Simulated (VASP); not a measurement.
Write the native input for VASP 6.6.1 that does the following.

```yaml
Task: md scan
Functional: r2SCAN
Potentials_or_basis: VASP PAW PBE potentials, release 64 (S, Mg)
Cutoff: 260 eV
k_mesh: 5 × 5 × 5
Occupations: gaussian, width 0.03 eV
Spin: no spin polarisation
Mode_name: optical mode at Gamma along [111]
Step_ang: 0.04
Start_ang: -0.16
Mode_mass_amu: 13.8245
Ladder: scan
Ladder_role: point
Ladder_axis: PREC and LREAL
Ladder_value: Normal, Auto
Further_INCAR_settings: PREC = Normal; LREAL = Auto; ALGO = Normal; EDIFF = 0.0001; ISYM = 0; IBRION = 0; POTIM = 1; NSW = 9
```

The structure of MgS (Niningerite) lies in POSCAR:

```
MgS
1.0
    0.0000000000      2.6016500000      2.6016500000
    2.6016500000      0.0000000000      2.6016500000
    2.6016500000      2.6016500000      0.0000000000
S Mg
1 1
Direct
    0.4923446226      0.4923446226      0.4923446226
    0.0100979798      0.0100979798      0.0100979798

    0.0099583062   0.0099583062   0.0099583062
   -0.0131357045  -0.0131357045  -0.0131357045
```

One way to write it, as run:

INCAR

```
SYSTEM = MgS
METAGGA  = R2SCAN         ! meta-GGA
LMIXTAU  = .TRUE.       
PREC     = Normal         ! precision mode
ENCUT    = 260            ! plane-wave cutoff, eV
EDIFF    = 1E-4           ! SCF threshold, eV
ALGO     = Normal         ! electronic algorithm
LREAL    = Auto         
LASPH    = .TRUE.         ! aspherical terms in the spheres
ISMEAR   = 0              ! smearing method
SIGMA    = 0.03           ! smearing width, eV
ISYM     = 0            
LWAVE    = .FALSE.        ! write WAVECAR
LCHARG   = .FALSE.        ! write CHGCAR
IBRION   = 0              ! ionic algorithm
SMASS    = -2           
POTIM    = 1              ! step
NSW      = 9              ! ionic steps
NELMIN   = 4            
KPAR     = 2
```

KPOINTS

```
Automatic mesh
0
Gamma
  5 5 5
  0 0 0
```

Potentials or basis: VASP PAW PBE potentials, release 64 (S, Mg).

Launch:

```sh
$ cat potpaw_PBE.64/S/POTCAR potpaw_PBE.64/Mg/POTCAR > POTCAR
$ mpirun -np 2 vasp_std > vasp.out
```

It took 20 s on 2 MPI ranks on Intel(R) Xeon(R) 6975P-C (Granite Rapids), on a shared host, peak memory 0.12 GiB a rank.
